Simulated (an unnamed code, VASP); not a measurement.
# Cross-check of B27P26 (V_P) between VASP and the unnamed code

Wanted: the spread between two codes on one cell, functional and k mesh. Of the first pair: The structure shown is the start of the unnamed-code relaxation below; VASP solves that cell, so the two are compared at the walk's first step.

Calculated with the unnamed code; plane waves, with VASP 6.6.1 beside it; r2SCAN.

## (1) The structure

The cell holds 53 atoms: 27 B and 26 P. Its edges and angles: a = 9.767 Å, b = 9.767 Å, c = 9.767 Å, α = 60.0°, β = 60.0°, γ = 60.0°. It derives from BP (BP (F-43m)). Nearest the centre at fractional (0.250, 0.583, 0.583): B9 at 1.94 Å, B18 at 2.02 Å, B17 at 2.02 Å, B15 at 2.04 Å, P37 at 3.21 Å, P30 at 3.21 Å, P39 at 3.22 Å, P52 at 3.23 Å. The cell carries charge +2.

## (2) the unnamed code: relaxation, r2SCAN

The unnamed code runs on its PAW soft_1 files.

The two programs are compared at the cell with which this relaxation starts, whose forces are those of its first step.

input.yaml

```yaml
crystal:
  lattice:
    - [0.0, 6.90662457, 6.90662457]
    - [6.90662457, 0.0, 6.90662457]
    - [6.90662457, 6.90662457, 0.0]
  atoms:
    - { symbol: B, position: [0.0, 0.0, 0.0] }
    - { symbol: P, position: [0.25, 0.25, 0.25] }
    - { symbol: B, position: [0.0, 0.0, 0.33333333] }
    - { symbol: P, position: [0.25, 0.25, 0.58333333] }
    - { symbol: B, position: [0.0, 0.0, 0.66666667] }
    - { symbol: P, position: [0.25, 0.25, 0.91666667] }
    - { symbol: B, position: [0.0, 0.33333333, 0.0] }
    - { symbol: P, position: [0.25, 0.58333333, 0.25] }
    - { symbol: B, position: [0.0, 0.33333333, 0.33333333] }
    - { symbol: B, position: [0.0, 0.33333333, 0.66666667] }
    - { symbol: P, position: [0.25, 0.58333333, 0.91666667] }
    - { symbol: B, position: [0.0, 0.66666667, 0.0] }
    - { symbol: P, position: [0.25, 0.91666667, 0.25] }
    - { symbol: B, position: [0.0, 0.66666667, 0.33333333] }
    - { symbol: P, position: [0.25, 0.91666667, 0.58333333] }
    - { symbol: B, position: [0.0, 0.66666667, 0.66666667] }
    - { symbol: P, position: [0.25, 0.91666667, 0.91666667] }
    - { symbol: B, position: [0.33333333, 0.0, 0.0] }
    - { symbol: P, position: [0.58333333, 0.25, 0.25] }
    - { symbol: B, position: [0.33333333, 0.0, 0.33333333] }
    - { symbol: P, position: [0.58333333, 0.25, 0.58333333] }
    - { symbol: B, position: [0.33333333, 0.0, 0.66666667] }
    - { symbol: P, position: [0.58333333, 0.25, 0.91666667] }
    - { symbol: B, position: [0.33333333, 0.33333333, 0.0] }
    - { symbol: P, position: [0.58333333, 0.58333333, 0.25] }
    - { symbol: B, position: [0.33333333, 0.33333333, 0.33333333] }
    - { symbol: P, position: [0.58333333, 0.58333333, 0.58333333] }
    - { symbol: B, position: [0.33333333, 0.33333333, 0.66666667] }
    - { symbol: P, position: [0.58333333, 0.58333333, 0.91666667] }
    - { symbol: B, position: [0.33333333, 0.66666667, 0.0] }
    - { symbol: P, position: [0.58333333, 0.91666667, 0.25] }
    - { symbol: B, position: [0.33333333, 0.66666667, 0.33333333] }
    - { symbol: P, position: [0.58333333, 0.91666667, 0.58333333] }
    - { symbol: B, position: [0.33333333, 0.66666667, 0.66666667] }
    - { symbol: P, position: [0.58333333, 0.91666667, 0.91666667] }
    - { symbol: B, position: [0.66666667, 0.0, 0.0] }
    - { symbol: P, position: [0.91666667, 0.25, 0.25] }
    - { symbol: B, position: [0.66666667, 0.0, 0.33333333] }
    - { symbol: P, position: [0.91666667, 0.25, 0.58333333] }
    - { symbol: B, position: [0.66666667, 0.0, 0.66666667] }
    - { symbol: P, position: [0.91666667, 0.25, 0.91666667] }
    - { symbol: B, position: [0.66666667, 0.33333333, 0.0] }
    - { symbol: P, position: [0.91666667, 0.58333333, 0.25] }
    - { symbol: B, position: [0.66666667, 0.33333333, 0.33333333] }
    - { symbol: P, position: [0.91666667, 0.58333333, 0.58333333] }
    - { symbol: B, position: [0.66666667, 0.33333333, 0.66666667] }
    - { symbol: P, position: [0.91666667, 0.58333333, 0.91666667] }
    - { symbol: B, position: [0.66666667, 0.66666667, 0.0] }
    - { symbol: P, position: [0.91666667, 0.91666667, 0.25] }
    - { symbol: B, position: [0.66666667, 0.66666667, 0.33333333] }
    - { symbol: P, position: [0.91666667, 0.91666667, 0.58333333] }
    - { symbol: B, position: [0.66666667, 0.66666667, 0.66666667] }
    - { symbol: P, position: [0.91666667, 0.91666667, 0.91666667] }
  host:
    repeats: [3, 3, 3]
    atoms:
      - { symbol: B, position: [0.0, 0.0, 0.0] }
      - { symbol: P, position: [0.75, 0.75, 0.75] }
total_charge: 2
basis:
  ecutwfc: 500
  xc_grid: 2
hamiltonian:
  xc: r2scan
  pseudopotentials: { kind: paw, paw: { folder: soft_1 } }
kpoints:
  mp_grid: { grid: [2, 2, 2], shift: [0.5, 0.5, 0.5] }
magnetization:
  spin_polarized: true
  initial_magnetization: 1
  spin_locking: { lock_magnetization: hard }
scf:
  occupations: { method: fixed }
  max_iter: 60
output:
  forces: true
  charged_corrections:
    epsilon: 9.31
    static_epsilon: 9.42
    defect_position: [0.25, 0.583333, 0.583333]
relax:
  f_tol: 0.02
  max_steps: 80
  random_displacement: { amplitude: 0.05, seed: 4836 }
checkpoint:
  write: "../qp2_M1.relax.run"
  compress: false
  write_wavefunctions: true
  write_every: 100000
```

Started as:

```console
$ dft run input.yaml --threads 4 --pin off --max-ram 7536MiB --backend cpu --events-out ev --progress --plain --runs-dir out
```

Numbers of over 12 decimals in the logs are rounded to 6 here.

What it wrote:

```text
Warning: This run holds its total moment fixed (magnetization.spin_locking.lock_magnetization: hard) and mixes its density by anderson or broyden (scf.mixing.algorithm, typed or taken by auto). Slabs with a fixed moment have converged under broyden above another state at the same moment, at the default mixing steps and at smaller ones, and under scf.lower_state_search: standard, light or off a state that such a mixer [...]
Engine: dft, x86_64-unknown-linux-gnu
Pseudopotentials: kind: paw
Pseudopotential: B, paw, valence charge 3, recommended cutoff 500 eV (meta_gga), soft_1/B.paw
Pseudopotential: P, paw, valence charge 5, recommended cutoff 500 eV (meta_gga), soft_1/P.paw
Functional definition: r2SCAN
  parameter k0 = 0.174
  parameter k1 = 0.065
  parameter a1 = 4.9479
  exchange = r2scan_x(k0 = k0, k1 = k1, a1 = a1)
  correlation = r2scan_c
Crystal: 53 atoms, lattice volume = 658.912 Å³
Basis set: ecut = 500 eV, 16625 PW (Γ), exchange–correlation on 144×144×144 points (8 copies of the dense FFT grid, shifted against one another)
Bands: 158, of which v1, the nominal top of the filled ones, is band 105 counted from 1 (104 counted from 0)
Symmetry: 1 space group operations
k-points: 4 of 8 (time reversal used)
Non-local potential: B, projectors of the file, l = 0: 2, l = 1: 2, l = 2: 1
Non-local potential: P, projectors of the file, l = 0: 2, l = 1: 2, l = 2: 1
PAW form: soft (Blöchl's): semilocal exchange-correlation on the pseudo side does not see the compensation charge
PAW frozen core: B, regenerated for the run's functional (the file was generated under x = pbe(κ = 0.804, μ = 0.219515), c = pbe(β = 0.066725))
PAW frozen core: P, regenerated for the run's functional (the file was generated under x = pbe(κ = 0.804, μ = 0.219515), c = pbe(β = 0.066725))
PAW one-centre angular grid: B, 302 points (default); XC on 223 of its mesh's 2233 points in the sphere
PAW one-centre angular grid: P, 302 points (default); XC on 160 Gauss nodes
Initial density: superposition of atomic densities (chi_scale 0.1, normalization cell)
Starting moments: Σ|m| = 1 μB on 53 of 53 sites
Initial wavefunctions: pseudopotential atomic-orbital guess
Functional: x = r2scan, c = r2scan; τ floored in thin density (d = 2e-4 eV/Å³)
SCF iter   1: F=—  HF=-24008.409876 eV  |F-HF|=—  |Δ(HF+E_count)|=         —  Δρ=3.93e-2 (↑3.91e-2 ↓3.93e-2)  dr2=4.48e1  dr2_τ=1.12e0  dr2_m=1.63e-2  M=1.000 μB ∫|m|=1.002 μB  β_m=1.20  ethr=3.10e-3  ⟨swp⟩=5.2  Hψ=4735  notcnv=0  defer=393
preconditioner: auto → Resta (q_TF=auto, 2.253 Å⁻¹)  ε∞=4.5  [insulator: Δε(μ)=0.287 eV  Ē_g=11.212 eV  n_scr=136 (ndim 8)  ℏωp=20.9 eV  f_vac=0.000  ε∞_Penn≈4.5]
spin=Collinear: Resta preconditioning applied to the charge; magnetization (m = ρ↑ − ρ↓) channel mixes plain (no charge-response kernel on spin).
SCF iter   2: F=—  HF=-24002.528146 eV  |F-HF|=—  |Δ(HF+E_count)|=    5.88e0  Δρ=2.73e-2 (↑2.73e-2 ↓2.72e-2)  dr2=2.02e1  dr2_τ=4.10e-2  dr2_m=2.60e-4  M=1.000 μB ∫|m|=1.054 μB  β_m=1.20  ethr=3.10e-3  ⟨swp⟩=2.5  Hψ=1930  notcnv=0  defer=410  κ⁻¹=1.0e0(r=1)
SCF iter   3: F=—  HF=-24000.004991 eV  |F-HF|=—  |Δ(HF+E_count)|=    2.52e0  Δρ=9.66e-3 (↑9.66e-3 ↓9.46e-3)  dr2=2.49e0  dr2_τ=8.15e-3  dr2_m=1.14e-2  M=1.000 μB ∫|m|=1.098 μB  β_m=1.20  ethr=3.10e-3  ⟨swp⟩=3.0  Hψ=1754  notcnv=0  defer=406  κ⁻¹=5.6e-2(r=2)
SCF iter   4: F=—  HF=-23999.973645 eV  |F-HF|=—  |Δ(HF+E_count)|=   3.13e-2  Δρ=5.62e-3 (↑5.62e-3 ↓5.60e-3)  dr2=9.52e-1  dr2_τ=2.88e-3  dr2_m=4.01e-4  M=1.000 μB ∫|m|=1.067 μB  β_m=1.20  ethr=1.19e-3  ⟨swp⟩=2.5  Hψ=1171  notcnv=0  defer=408  κ⁻¹=1.6e-2(r=3)
SCF iter   5: F=—  HF=-23999.944961 eV  |F-HF|=—  |Δ(HF+E_count)|=   2.87e-2  Δρ=1.60e-3 (↑1.55e-3 ↓1.60e-3)  dr2=7.33e-2  dr2_τ=2.96e-4  dr2_m=6.97e-4  M=1.000 μB ∫|m|=1.096 μB  β_m=1.20  ethr=4.56e-4  ⟨swp⟩=3.2  Hψ=1834  notcnv=0  defer=412  κ⁻¹=1.1e-3(r=4)
SCF iter   6: F=—  HF=-23999.955340 eV  |F-HF|=—  |Δ(HF+E_count)|=   1.04e-2  Δρ=8.96e-4 (↑8.89e-4 ↓8.96e-4)  dr2=2.18e-2  dr2_τ=8.94e-5  dr2_m=9.33e-5  M=1.000 μB ∫|m|=1.071 μB  β_m=1.20  ethr=3.51e-5  ⟨swp⟩=3.0  Hψ=1457  notcnv=0  defer=412  κ⁻¹=5.3e-4(r=5)
SCF iter   7: F=—  HF=-23999.959827 eV  |F-HF|=—  |Δ(HF+E_count)|=   4.49e-3  Δρ=3.92e-4 (↑3.71e-4 ↓3.92e-4)  dr2=2.41e-3  dr2_τ=4.66e-5  dr2_m=3.87e-5  M=1.000 μB ∫|m|=1.066 μB  β_m=1.20  ethr=1.05e-5  ⟨swp⟩=3.2  Hψ=1708  notcnv=0  defer=412  κ⁻¹=5.1e-5(r=6)
[...]
k-point 2 ↑: bands = [... 101 lower, 6.9935, 7.2824, 7.5347, 7.9377, 8.8782, 9.5811, 9.7549, 10.2362, ... 49 higher]
  k-point 3 ↓: bands = [... 101 lower, 6.9984, 7.3127, 7.5437, 8.4423, 9.2953, 10.0962, 10.1468, 10.2642, ... 49 higher]
--- Relaxed structure (22 steps of the walk, 21 accepted, 0 SCFs on fresh bases) ---
  F+E_penalty+E_count = -24002.22145014 eV   max|allowed force component| = 4.189e-3 eV/Å
  atoms:
    - { symbol: B, position: [-0.00145419, 0.000774218, 8.335956086705806e-5] }
    - { symbol: P, position: [0.249585, 0.250228, 0.250008] }
    - { symbol: B, position: [-0.0015342, 0.000233988, 0.332579] }
    - { symbol: P, position: [0.248018, 0.251501, 0.581843] }
    - { symbol: B, position: [-0.00155055, 0.000391554, 0.668207] }
    - { symbol: P, position: [0.247878, 0.251615, 0.918458] }
    - { symbol: B, position: [-0.00156771, 0.333114, -0.000291724] }
    - { symbol: P, position: [0.247956, 0.582152, 0.251178] }
    - { symbol: B, position: [-0.00102766, 0.333950, 0.333256] }
    - { symbol: B, position: [-0.00163095, 0.333179, 0.668262] }
    - { symbol: P, position: [0.248135, 0.582273, 0.918023] }
    - { symbol: B, position: [-0.00157303, 0.668834, -0.000208855] }
    - { symbol: P, position: [0.247879, 0.918863, 0.251227] }
    - { symbol: B, position: [-0.00161973, 0.668860, 0.332574] }
    - { symbol: P, position: [0.248215, 0.918302, 0.582006] }
    - { symbol: B, position: [-0.041632, 0.680736, 0.680329] }
    - { symbol: P, position: [0.248733, 0.917163, 0.916867] }
    - { symbol: B, position: [0.333730, -0.000771814, -0.0011985] }
    - { symbol: P, position: [0.583348, 0.249845, 0.249508] }
    - { symbol: B, position: [0.333958, 0.000375427, 0.332683] }
    - { symbol: P, position: [0.584616, 0.251533, 0.581761] }
    - { symbol: B, position: [0.333581, -0.000724006, 0.667749] }
    - { symbol: P, position: [0.583332, 0.249885, 0.916951] }
    - { symbol: B, position: [0.333925, 0.333316, -0.000244198] }
    - { symbol: P, position: [0.584622, 0.582187, 0.251067] }
    - { symbol: B, position: [0.334080, 0.333165, 0.332544] }
    - { symbol: P, position: [0.584331, 0.582165, 0.581819] }
    - { symbol: B, position: [0.346431, 0.292769, 0.680274] }
    - { symbol: P, position: [0.582977, 0.582971, 0.916750] }
    - { symbol: B, position: [0.333534, 0.668311, -0.00125634] }
    - { symbol: P, position: [0.583373, 0.917215, 0.249583] }
    - { symbol: B, position: [0.346427, 0.680679, 0.292374] }
    - { symbol: P, position: [0.583041, 0.917108, 0.582573] }
    - { symbol: B, position: [0.345399, 0.679793, 0.679334] }
    - { symbol: P, position: [0.582976, 0.917251, 0.916866] }
    - { symbol: B, position: [0.665694, 0.000816343, 6.202257066661998e-5] }
    - { symbol: P, position: [0.916190, 0.250308, 0.249961] }
    - { symbol: B, position: [0.665748, 0.000728414, 0.332911] }
    - { symbol: P, position: [0.916359, 0.250192, 0.583211] }
    - { symbol: B, position: [0.664731, -0.000781324, 0.667812] }
    - { symbol: P, position: [0.915772, 0.249882, 0.917030] }
    - { symbol: B, position: [0.665706, 0.333669, -1.9191543881857953e-6] }
    - { symbol: P, position: [0.916323, 0.583455, 0.249939] }
    - { symbol: B, position: [0.665694, 0.333053, 0.332484] }
    - { symbol: P, position: [0.917365, 0.582079, 0.581711] }
    - { symbol: B, position: [0.665628, 0.333275, 0.668130] }
    - { symbol: P, position: [0.917132, 0.582211, 0.918525] }
    - { symbol: B, position: [0.664699, 0.668325, -0.00123487] }
    - { symbol: P, position: [0.915806, 0.917294, 0.249579] }
    - { symbol: B, position: [0.665646, 0.668792, 0.332617] }
    - { symbol: P, position: [0.917220, 0.918919, 0.581784] }
    - { symbol: B, position: [0.664575, 0.668283, 0.667674] }
    - { symbol: P, position: [0.915857, 0.917269, 0.917047] }
```

Run time: 11 min. Hardware: 4 threads of Intel Xeon Platinum 8375C at 2.90GHz (Ice Lake), shared host; peak memory 3.6 GiB.

## (3) VASP: single point, r2SCAN, start cell, pair 1

The same cell, functional and mesh now go to VASP, with its own data sets.

Lines of VASP's logs that name or quote its potential files are left out.

INCAR

```
SYSTEM = B27P26
PREC = Accurate
ENCUT = 460
EDIFF = 1E-06
NELM = 200
ISMEAR = 0
SIGMA = 0.01
LREAL = Auto
ALGO = Normal
METAGGA = R2SCAN
LASPH = .TRUE.
NELECT = 209
NBANDS = 141
ISPIN = 2
MAGMOM = 0 0 0.01 0 0.01 0.01 0.01 0 0.06 0.01 0.01 0.01 0.01 0.01 0.05 0.01 0.06 0.09 0.01 0 0.01 0 0 0.01 0.01 0.01 0.01 0 0 0 0 -0 0 -0 0 0 0 0 -0 -0 0 0 0 0 0 0 0 0 -0 -0 0 0 0
LORBIT = 11
LWAVE = .FALSE.
LCHARG = .FALSE.
ISIF = 2
ISYM = 0
NUPDOWN = 1
GGA_COMPAT = .FALSE.
LMIXTAU = .TRUE.
```

POSCAR

```
B27P26
1.0
    0.0000000000      6.9066245691      6.9066245691
    6.9066245691      0.0000000000      6.9066245691
    6.9066245691      6.9066245691      0.0000000000
B P
27 26
Direct
    0.0006558196      0.9976601450      0.0055899231
    0.9981668325      0.0031320654      0.3370653749
    0.0062223594      0.9978654551      0.6652471774
    0.9980975511      0.3328098229      0.9964394329
    0.0022349557      0.3284921567      0.3314286128
    0.0043323623      0.3276759837      0.6667145367
    0.9939176512      0.6697993287      0.0022654337
    0.0035895972      0.6702540371      0.3304159618
    0.0062478421      0.6644782055      0.6650522921
    0.3371456602      0.9953142813      0.0032240785
    0.3314485212      0.9976613033      0.3312935975
    0.3294485573      0.9970045426      0.6716358264
    0.3290487962      0.3388210082      0.9981308525
    0.3288279937      0.3370958529      0.3366778485
    0.3360957986      0.3275273583      0.6699826310
    0.3361817306      0.6708557782      0.9974772047
    0.3317155837      0.6653074818      0.3301573695
    0.3395714472      0.6649296562      0.6648330822
    0.6687125460      0.9957217162      0.9974129910
    0.6649350133      0.0008624329      0.3288542004
    0.6651097731      0.9973350948      0.6728989615
    0.6634967565      0.3301161048      0.0056031712
    0.6670770148      0.3378266006      0.3277170313
    0.6675978915      0.3297199634      0.6638310732
    0.6643258156      0.6619790832      0.0031559555
    0.6722709413      0.6673867899      0.3306622471
    0.6651157094      0.6657458291      0.6727036418
    0.2475596412      0.2548957863      0.2518924378
    0.2460649892      0.2486170318      0.5892227758
    0.2534274134      0.2532714762      0.9113777558
    0.2533298260      0.5864623101      0.2490807170
    0.2454993004      0.5879980096      0.9143064657
    0.2451294381      0.9213361659      0.2482481830
    0.2515324212      0.9217705315      0.5790174288
    0.2468880396      0.9216455790      0.9185786684
    0.5786619730      0.2550338421      0.2514284630
    0.5771660903      0.2530911421      0.5850805208
    0.5816248530      0.2461919687      0.9225692574
    0.5822424485      0.5796022297      0.2559937901
    0.5782676415      0.5884540935      0.5827941652
    0.5771096952      0.5850856608      0.9194543494
    0.5822718406      0.9176436241      0.2450260591
    0.5821752666      0.9112590292      0.5862477335
    0.5782520767      0.9181015902      0.9154995956
    0.9199257085      0.2532682184      0.2445222674
    0.9130966852      0.2517913031      0.5800468753
    0.9229326766      0.2479796727      0.9143843620
    0.9174671993      0.5878161553      0.2443821121
    0.9150074594      0.5868704690      0.5781883697
    0.9130916900      0.5798092049      0.9192133489
    0.9123779550      0.9223110271      0.2485350091
    0.9168703810      0.9106993492      0.5864878653
    0.9130687410      0.9226271004      0.9147277280
```

KPOINTS

```
Points of the shifted mesh
8
Reciprocal
 0.2500000000  0.2500000000  0.2500000000 1
 0.2500000000  0.2500000000  0.7500000000 1
 0.2500000000  0.7500000000  0.2500000000 1
 0.2500000000  0.7500000000  0.7500000000 1
 0.7500000000  0.2500000000  0.2500000000 1
 0.7500000000  0.2500000000  0.7500000000 1
 0.7500000000  0.7500000000  0.2500000000 1
 0.7500000000  0.7500000000  0.7500000000 1
```

PAW data sets: B and P (PBE family, release 64).

Started as:

```console
$ export OMP_NUM_THREADS=3
$ mpirun -np 1 vasp_std
```

What it wrote:

```text
[banner, memory and clock lines left out]
running    1 mpi-ranks, on    1 nodes
[...]
Offloading initialized ...    1 GPUs detected
[...]
|                                                                             |
|               ----> ADVICE to this user running VASP <----                  |
|                                                                             |
|     You enforced a specific xc type in the INCAR file but a different       |
|     [... a line on the potential file left out ...]
|     I HOPE YOU KNOW WHAT YOU ARE DOING!                                     |
|                                                                             |

 LDA part: xc-table for (None), standard interpolation
 POSCAR, INCAR and KPOINTS ok, starting setup
[...]
entering main loop
       N       E                     dE             d eps       ncg     rms          rms(c)
DAV:   1     0.484222627335E+03    0.48422E+03   -0.87031E+04  4512   0.123E+03
DAV:   2    -0.445331913808E+03   -0.92955E+03   -0.87510E+03  5493   0.217E+02
DAV:   3    -0.507679613673E+03   -0.62348E+02   -0.61057E+02  5576   0.533E+01
DAV:   4    -0.509105532450E+03   -0.14259E+01   -0.14158E+01  5600   0.867E+00
DAV:   5    -0.509150366711E+03   -0.44834E-01   -0.44727E-01  5632   0.137E+00BRMIX: very serious problems
 the old and the new charge density differ
 old charge density:   211.00000 new  209.00000
    0.379E+01
DAV:   6    -0.464268592500E+03    0.44882E+02   -0.20206E+01  5200   0.101E+01    0.230E+01
DAV:   7    -0.463505775778E+03    0.76282E+00   -0.72133E+00  5352   0.553E+00    0.578E+00
DAV:   8    -0.463538387310E+03   -0.32612E-01   -0.52387E-01  5384   0.195E+00    0.199E+00
DAV:   9    -0.463540632414E+03   -0.22451E-02   -0.81256E-02  5320   0.721E-01    0.112E+00
[...]
DAV:  15    -0.463543181854E+03   -0.10194E-05   -0.64403E-06  5280   0.721E-03    0.678E-03
DAV:  16    -0.463543183270E+03   -0.14159E-05   -0.12652E-06  3560   0.293E-03    0.365E-03
DAV:  17    -0.463543183590E+03   -0.32050E-06   -0.26337E-07  3152   0.141E-03
   1 F= -.46354318E+03 E0= -.46354318E+03  d E =-.198853E-17  mag=     1.0000
```

OUTCAR, selected parts (step 3):

```text
  FREE ENERGIE OF THE ION-ELECTRON SYSTEM (eV)
  ---------------------------------------------------
  free  energy   TOTEN  =      -463.5431835901 eV

  energy  without entropy=     -463.5431835901  energy(sigma->0) =     -463.54318359

 magnetization (x)
# of ion       s       p       d       tot
------------------------------------------
    1        0.001   0.013   0.000   0.013
    2        0.001   0.015   0.000   0.016
    3        0.001   0.017   0.000   0.018
    4        0.001   0.013   0.000   0.014
    5        0.002   0.026   0.000   0.028
    6        0.001   0.014   0.000   0.014
    7        0.001   0.017   0.000   0.018
    8        0.001   0.018   0.000   0.019
    9        0.002   0.008   0.000   0.010
   10        0.000   0.003   0.000   0.003
   11        0.001   0.017   0.000   0.018
   12        0.000   0.005   0.000   0.005
   13        0.001   0.017   0.000   0.018
[...]
--------------------------------------------------
tot          0.029   0.620   0.000   0.649

[... 1 further part left out ...]
```

The cell is charged against a uniform background. The PAW data sets were made with PBE, which is usual practice but a small mismatch for other functionals.

[end of part 1 of 2]

[Lines on the potential files, build, host, timing and source positions are cut from VASP's logs without a mark.]

[Logs are printed without paths, hosts, clocks, repeated set-up lines and the standing remarks that a program may print on its own settings, such as how far it seeks lower states.]

[Hosts, paths, dates, database ids (printed as entryN), source tags and the programs' standing remarks are cut or masked in the printed files.]

[VASP runs that did not converge can be left out without a line of their own.]
